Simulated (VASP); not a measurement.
# BaAl2Si2 (Pnma) in VASP: electric field gradients with PBE

Aim: the electric field gradients of BaAl2Si2 with PBE.

Everything below comes from runs of VASP 6.6.1. Logs are shortened: lines on timing, memory, paths and dates and some standing lists are left out, and cuts for length are marked.

### Step 1. The structure

It takes space group Pnma (No. 62, orthorhombic). The conventional cell has a = 10.081 Å, b = 4.227 Å, c = 10.874 Å, α = 90.00°, β = 90.00°, γ = 90.00°. Ba (site symmetry m) has 7 Si at 3.27 to 3.60 Å and 7 Al at 3.36 to 3.74 Å as nearest neighbours. Al (site symmetry m) is surrounded by 4 Si at 2.51 to 2.57 Å. Al (site symmetry m) has 4 Si at 2.54 to 2.55 Å as nearest neighbours. Around Si (site symmetry m) lie 4 Al at 2.51 to 2.57 Å. Si (site symmetry m) is surrounded by 4 Al at 2.53 to 2.55 Å.

### Step 2. Electric field gradients, PBE

Input file INCAR:

```
SYSTEM = BaAl2Si2
ALGO     = Fast           ! electronic algorithm
EDIFF    = 1E-8           ! SCF threshold, eV
ENCUT    = 520            ! plane-wave cutoff, eV
GGA      = PE             ! functional
ISIF     = 2              ! what is computed and relaxed
ISMEAR   = -1             ! smearing method
LASPH    = .TRUE.         ! aspherical terms in the spheres
LCHARG   = .FALSE.        ! write CHGCAR
LEFG     = .TRUE.       
LREAL    = Auto         
LWAVE    = .FALSE.        ! write WAVECAR
NBANDS   = 64             ! bands
NELM     = 100            ! most SCF steps
PREC     = Accurate       ! precision mode
SIGMA    = 0.02           ! smearing width, eV
```

Input file KPOINTS:

```
k-points
0
G
  3 7 3
  0 0 0
```

Input file POSCAR:

```
BaAl2Si2
1.0
   10.0807000000      0.0000000000      0.0000000000
    0.0000000000      4.2274000000      0.0000000000
    0.0000000000      0.0000000000     10.8742000000
Ba Al Si
4 8 8
Direct
    0.7478920000      0.2500000000      0.6744980000
    0.7521080000      0.7500000000      0.1744980000
    0.2478920000      0.2500000000      0.8255020000
    0.2521080000      0.7500000000      0.3255020000
    0.5417800000      0.2500000000      0.3811400000
    0.9582200000      0.7500000000      0.8811400000
    0.0417800000      0.2500000000      0.1188600000
    0.4582200000      0.7500000000      0.6188600000
    0.8984300000      0.7500000000      0.4522700000
    0.6015700000      0.2500000000      0.9522700000
    0.3984300000      0.7500000000      0.0477300000
    0.1015700000      0.2500000000      0.5477300000
    0.6455300000      0.7500000000      0.4588900000
    0.8544700000      0.2500000000      0.9588900000
    0.1455300000      0.7500000000      0.0411100000
    0.3544700000      0.2500000000      0.5411100000
    0.0237400000      0.7500000000      0.6561100000
    0.4762600000      0.2500000000      0.1561100000
    0.5237400000      0.7500000000      0.8438900000
    0.9762600000      0.2500000000      0.3438900000
```

Potentials or basis: VASP PAW PBE potentials, release 64 (Ba_sv, Al, Si).

Run with:

```
cat potpaw_PBE.64/Ba_sv/POTCAR potpaw_PBE.64/Al/POTCAR potpaw_PBE.64/Si/POTCAR > POTCAR
mpirun -np 1 vasp_std > vasp.out
```

OUTCAR:

```text
SYSTEM = BaAl2Si2
   EDIFF = 1E-8
   ENCUT = 520
   GGA = PE
   ISIF = 2
   ISMEAR = -1
   LASPH = .TRUE.
   LREAL = Auto
   NELM = 100
   PREC = Accurate

 ion  position               nearest neighbor table
   1  0.748  0.250  0.674-  14 3.27  13 3.32  13 3.32  10 3.36  17 3.50  17 3.50   9 3.55   9 3.55
                            19 3.60  19 3.60   8 3.66   8 3.66   6 3.74   6 3.74   5 3.81  12 3.82
   2  0.752  0.750  0.174-  13 3.27  14 3.32  14 3.32   9 3.36  18 3.50  18 3.50  10 3.55  10 3.55
                            20 3.60  20 3.60   7 3.66   7 3.66   5 3.74   5 3.74   6 3.81  11 3.82
   3  0.248  0.250  0.826-  16 3.27  15 3.32  15 3.32  12 3.36  19 3.50  19 3.50  11 3.55  11 3.55
                            17 3.60  17 3.60   6 3.66   6 3.66   8 3.74   8 3.74   7 3.81  10 3.82
   4  0.252  0.750  0.326-  15 3.27  16 3.32  16 3.32  11 3.36  20 3.50  20 3.50  12 3.55  12 3.55
                            18 3.60  18 3.60   5 3.66   5 3.66   7 3.74   7 3.74   8 3.81   9 3.82
   5  0.542  0.250  0.381-  13 2.51  13 2.51  18 2.53  16 2.57   4 3.66   4 3.66   2 3.74   2 3.74
                             1 3.81
   6  0.958  0.750  0.881-  14 2.51  14 2.51  17 2.53  15 2.57   3 3.66   3 3.66   1 3.74   1 3.74
                             2 3.81
   7  0.042  0.250  0.119-  15 2.51  15 2.51  20 2.53  14 2.57   2 3.66   2 3.66   4 3.74   4 3.74
                             3 3.81
   8  0.458  0.750  0.619-  16 2.51  16 2.51  19 2.53  13 2.57   1 3.66   1 3.66   3 3.74   3 3.74
                             4 3.81
   9  0.898  0.750  0.452-  20 2.54  20 2.54  13 2.55  17 2.55  12 3.12  12 3.12   2 3.36   1 3.55
[... 15 lines left out ...]
  19  0.524  0.750  0.844-   8 2.53  10 2.54  10 2.54  11 2.55   3 3.50   3 3.50   1 3.60   1 3.60

  20  0.976  0.250  0.344-   7 2.53   9 2.54   9 2.54  12 2.55   4 3.50   4 3.50   2 3.60   2 3.60

  LATTYP: Found a simple orthorhombic cell.
 ALAT       =     4.2274000000
 B/A-ratio  =     2.3846099257
 C/A-ratio  =     2.5723139518

  Lattice vectors:

 A1 = (   0.0000000000,  -4.2274000000,   0.0000000000)
 A2 = (  10.0807000000,   0.0000000000,   0.0000000000)
 A3 = (   0.0000000000,   0.0000000000,  10.8742000000)

Analysis of symmetry for initial positions (statically):
=====================================================================
 Subroutine PRICEL returns:
 Original cell was already a primitive cell.

 Routine SETGRP: Setting up the symmetry group for a
 simple orthorhombic supercell.

 Subroutine GETGRP returns: Found  8 space group operations
 (whereof  2 operations were pure point group operations)
 out of a pool of  8 trial point group operations.

The static configuration has the point symmetry S_2 .
 The point group associated with its full space group is D_2h.

Analysis of symmetry for dynamics (positions and initial velocities):
=====================================================================
 Subroutine PRICEL returns:
 Original cell was already a primitive cell.

 Routine SETGRP: Setting up the symmetry group for a
 simple orthorhombic supercell.

 Subroutine GETGRP returns: Found  8 space group operations
 (whereof  2 operations were pure point group operations)
 out of a pool of  8 trial point group operations.

The dynamic configuration has the point symmetry S_2 .
 The point group associated with its full space group is D_2h.

 Subroutine INISYM returns: Found  8 space group operations
 (whereof  2 operations are pure point group operations),
 and found     1 'primitive' translations

----------------------------------------------------------------------------------------

                                     Primitive cell

  volume of cell :     463.4057

  direct lattice vectors                    reciprocal lattice vectors
    10.080700000  0.000000000  0.000000000     0.099199460  0.000000000  0.000000000
     0.000000000  4.227400000  0.000000000     0.000000000  0.236552018  0.000000000
     0.000000000  0.000000000 10.874200000     0.000000000  0.000000000  0.091960788

  length of vectors
    10.080700000  4.227400000 10.874200000     0.099199460  0.236552018  0.091960788

  position of ions in fractional coordinates (direct lattice)
     0.747892000  0.250000000  0.674498000
     0.752108000  0.750000000  0.174498000
     0.247892000  0.250000000  0.825502000
     0.252108000  0.750000000  0.325502000
     0.541780000  0.250000000  0.381140000
     0.958220000  0.750000000  0.881140000
[... 12 lines left out ...]
     0.523740000  0.750000000  0.843890000
     0.976260000  0.250000000  0.343890000

  ion indices of the primitive-cell ions
   primitive index   ion index
                 1           1
                 2           2
[... 80 lines left out ...]
   NELM   =    100;   NELMIN=  2; NELMDL= -5     # of ELM steps
   EDIFF  = 0.1E-07   stopping-criterion for ELM
   LREAL  =      T    real-space projection
   EDIFFG = 0.1E-06   stopping-criterion for IOM
   NSW    =      0    number of steps for IOM
   IBRION =     -1    ionic relax: 0-MD 1-quasi-New 2-CG
   NFREE  =      0    steps in history (QN), initial steepest desc. (CG)
   ISIF   =      2    stress and relaxation
   ISYM   =      2    0-nonsym 1-usesym 2-fastsym
   POTIM  = 0.5000    time-step for ionic-motion
   TEBEG  =    0.0;   TEEND  =   0.0 temperature during run
   PSTRESS=    0.0 pullay stress
   NELECT =      96.0000    total number of electrons
   NUPDOWN=      -1.0000    fix difference up-down
   EMIN   =  10.00;   EMAX   =-10.00  energy-range for DOS
   EFERMI =   0.00;   METHOD = LEGACY
   ISMEAR =    -1;   SIGMA  =   0.02  broadening in eV -4-tet -1-fermi 0-gaus
   EFERMI_NEDOS =   21; number of points for ismear=-14 and -15
   IALGO  =     68    algorithm
   IMIX   =      4    mixing-type and parameters
     AMIX     =   0.40;   BMIX     =  1.00
     AMIX_MAG =   1.60;   BMIX_MAG =  1.00
  volume/ion in A,a.u.               =      23.17       156.36
  Fermi-wavevector in a.u.,A,eV,Ry     =   0.968675  1.830530 12.766774  0.938331
  Thomas-Fermi vector in A             =   2.098664
   LORBIT       =      0    0 simple, 1 ext, 2 COOP (PROOUT), +10 PAW based schemes
   GGA     = PE    functional components
   LHFCALC =     F    Hartree Fock is set to
   AEXX    =    0.0000 exact exchange contribution
   IVDW    =     0    specifies the selected vdW correction
   LEPSILON=     F    determine dielectric tensor
   LRPA    =     F    only Hartree local field effects (RPA)
 non-spin polarized calculation
 RMM-DIIS sequential band-by-band and
  energy-cutoff  :      520.00
  volume of cell :      463.41
 maximum number of plane-waves:     12512
 NGX is ok and might be reduce to    80
   NGX = 37   NGY = 15   NGZ = 41

 number of electron      95.9999998 magnetization

 Free energy of the ion-electron system (eV)
  ---------------------------------------------------
  ext. energy  EPLUGINS =         0.00000000
  ---------------------------------------------------
  free energy    TOTEN  =       -86.88606513 eV

  energy without entropy =      -86.88362590  energy(sigma->0) =      -86.88484552

 E-fermi :   5.3445     XC(G=0):  -9.4300

 val. band max:        5.3283743050   @ k =   0.3333   0.0000   0.0000
 cond. band min:       5.4009090381   @ k =   0.0000   0.0000   0.3333
 fundamental gap:      0.0725347331
 Fermi energy:         5.3444597095

 k-point     1 :       0.0000    0.0000    0.0000
  band No.  band energies     occupation
      1     -22.6279      2.00000
      2     -22.6261      2.00000
      3     -22.6254      2.00000
      4     -22.6241      2.00000
      5      -8.2085      2.00000
      6      -8.1572      2.00000
[... 997 lines left out ...]
     59       7.5586      0.00000
     60       7.6595      0.00000
 [bands above 60 left out]

------------------------ aborting loop because EDIFF is reached ----------------------------------------

  FORCE on cell =-STRESS in cart. coord.  units (eV):
  Direction    XX          YY          ZZ          XY          YZ          ZX
  --------------------------------------------------------------------------------------
  -------------------------------------------------------------------------------------
  Total        3.0773798      4.2834614      3.5135165     -0.0000000      0.0000000      0.0000000
  in kB       10.6397234     14.8096258     12.1476209     -0.0000000      0.0000000      0.0000000
  external PRESSURE =      12.5323234 kB  Pullay stress =       0.0000000 kB

 VOLUME and BASIS-vectors are now :
 -----------------------------------------------------------------------------
  energy-cutoff  :      520.00
  volume of cell :      463.41
      direct lattice vectors                 reciprocal lattice vectors
    10.080700000  0.000000000  0.000000000     0.099199460  0.000000000  0.000000000
     0.000000000  4.227400000  0.000000000     0.000000000  0.236552018  0.000000000
     0.000000000  0.000000000 10.874200000     0.000000000  0.000000000  0.091960788

 POSITION                                       TOTAL-FORCE (eV/Angst)
 -----------------------------------------------------------------------------------
      7.53927      1.05685      7.33463        -0.013557     -0.000000      0.010152
      7.58178      3.17055      1.89753         0.013557     -0.000000      0.010152
      2.49892      1.05685      8.97667        -0.013557      0.000000     -0.010152
      2.54143      3.17055      3.53957         0.013557     -0.000000     -0.010152
      5.46152      1.05685      4.14459        -0.015699      0.000000      0.002087
      9.65953      3.17055      9.58169         0.015699      0.000000      0.002087
[... 12 lines left out ...]
      5.27967      3.17055      9.17663         0.038024      0.000000      0.012045
      9.84138      1.05685      3.73953        -0.038024      0.000000      0.012045
 -----------------------------------------------------------------------------------
    total drift:                               -0.000000      0.000000      0.000000

  FREE ENERGIE OF THE ION-ELECTRON SYSTEM (eV)
  ---------------------------------------------------
  free  energy   TOTEN  =       -86.8860651328 eV

  energy  without entropy=      -86.8836259021  energy(sigma->0) =      -86.88484552

 Electric field gradients (V/A^2)
---------------------------------------------------------------------
 ion       V_xx      V_yy      V_zz      V_xy      V_xz      V_yz
---------------------------------------------------------------------
   1       7.749     1.303    -9.052    -0.000   -28.109    -0.000
   2       7.749     1.303    -9.052     0.000    28.109     0.000
   3       7.749     1.303    -9.052    -0.000    28.109    -0.000
   4       7.749     1.303    -9.052     0.000   -28.109    -0.000
   5       5.255    -9.191     3.936    -0.000    -3.628    -0.000
   6       5.255    -9.191     3.936     0.000     3.628     0.000
[... 12 lines left out ...]
  19      -0.878     1.762    -0.884    -0.000     0.255    -0.000
  20      -0.878     1.762    -0.884     0.000    -0.255     0.000
---------------------------------------------------------------------

 Electric field gradients after diagonalization (V/A^2)
 (convention: |V_zz| > |V_xx| > |V_yy|)
----------------------------------------------------------------------
 ion       V_xx      V_yy      V_zz     asymmetry (V_yy - V_xx)/ V_zz
----------------------------------------------------------------------
   1      28.686     1.303   -29.989       0.913
   2      28.686     1.303   -29.989       0.913
   3      28.686     1.303   -29.989       0.913
   4      28.686     1.303   -29.989       0.913
   5       8.283     0.908    -9.191       0.802
   6       8.283     0.908    -9.191       0.802
[... 12 lines left out ...]
  19      -1.136    -0.626     1.762       0.290
  20      -1.136    -0.626     1.762       0.290
----------------------------------------------------------------------

           NMR quadrupolar parameters

 Cq : quadrupolar parameter    Cq=e*Q*V_zz/h
 eta: asymmetry parameters     (V_yy - V_xx)/ V_zz
 Q  : nuclear electric quadrupole moment in mb (millibarn)
----------------------------------------------------------------------
 ion       Cq(MHz)       eta       Q (mb)
----------------------------------------------------------------------
   1      -0.073       0.913       1.000
   2      -0.073       0.913       1.000
   3      -0.073       0.913       1.000
   4      -0.073       0.913       1.000
   5      -0.022       0.802       1.000
   6      -0.022       0.802       1.000
[... 12 lines left out ...]
  19       0.004       0.290       1.000
  20       0.004       0.290       1.000
----------------------------------------------------------------------
```

Wall time 11 min (1 thread of Intel Xeon 6975P-C (Granite Rapids), shared host); peak memory 0.65 GiB.

Results:

| Property | Result |
| --- | --- |
| Free energy | -86.8861 eV |
| Pressure | 1.3 GPa |
| Largest force | 0.109 eV/Å |
| Band gap on the k mesh | none (metal or under the smearing width) |

Forces on the atoms (eV/Å):
```
Ba  -0.014  0.000  0.010
Ba   0.014  0.000  0.010
Ba  -0.014  0.000 -0.010
Ba   0.014  0.000 -0.010
Al  -0.016  0.000  0.002
Al   0.016  0.000  0.002
Al  -0.016  0.000 -0.002
Al   0.016  0.000 -0.002
Al   0.103  0.000  0.037
Al  -0.103  0.000  0.037
Al   0.103  0.000 -0.037
Al  -0.103  0.000 -0.037
Si  -0.019  0.000  0.004
Si   0.019  0.000  0.004
Si  -0.019  0.000 -0.004
Si   0.019  0.000 -0.004
Si   0.038  0.000 -0.012
Si  -0.038  0.000 -0.012
Si   0.038  0.000  0.012
Si  -0.038  0.000  0.012
```

Electric field gradients, principal values (V/Å²):
| atom | Vxx | Vyy | Vzz |
| --- | --- | --- | --- |
| 1 Ba | 1.303 | 28.686 | -29.989 |
| 2 Ba | 1.303 | 28.686 | -29.989 |
| 3 Ba | 1.303 | 28.686 | -29.989 |
| 4 Ba | 1.303 | 28.686 | -29.989 |
| 5 Al | 0.908 | 8.283 | -9.191 |
| 6 Al | 0.908 | 8.283 | -9.191 |
| 7 Al | 0.908 | 8.283 | -9.191 |
| 8 Al | 0.908 | 8.283 | -9.191 |
| 9 Al | 2.198 | 2.887 | -5.085 |
| 10 Al | 2.198 | 2.887 | -5.085 |
| 11 Al | 2.198 | 2.887 | -5.085 |
| 12 Al | 2.198 | 2.887 | -5.085 |
| 13 Si | -1.862 | -6.227 | 8.089 |
| 14 Si | -1.862 | -6.227 | 8.089 |
| 15 Si | -1.862 | -6.227 | 8.089 |
| 16 Si | -1.862 | -6.227 | 8.089 |
| 17 Si | -0.626 | -1.136 | 1.762 |
| 18 Si | -0.626 | -1.136 | 1.762 |
| 19 Si | -0.626 | -1.136 | 1.762 |
| 20 Si | -0.626 | -1.136 | 1.762 |

Spin-orbit coupling is left out, which matters for the levels of Ba.
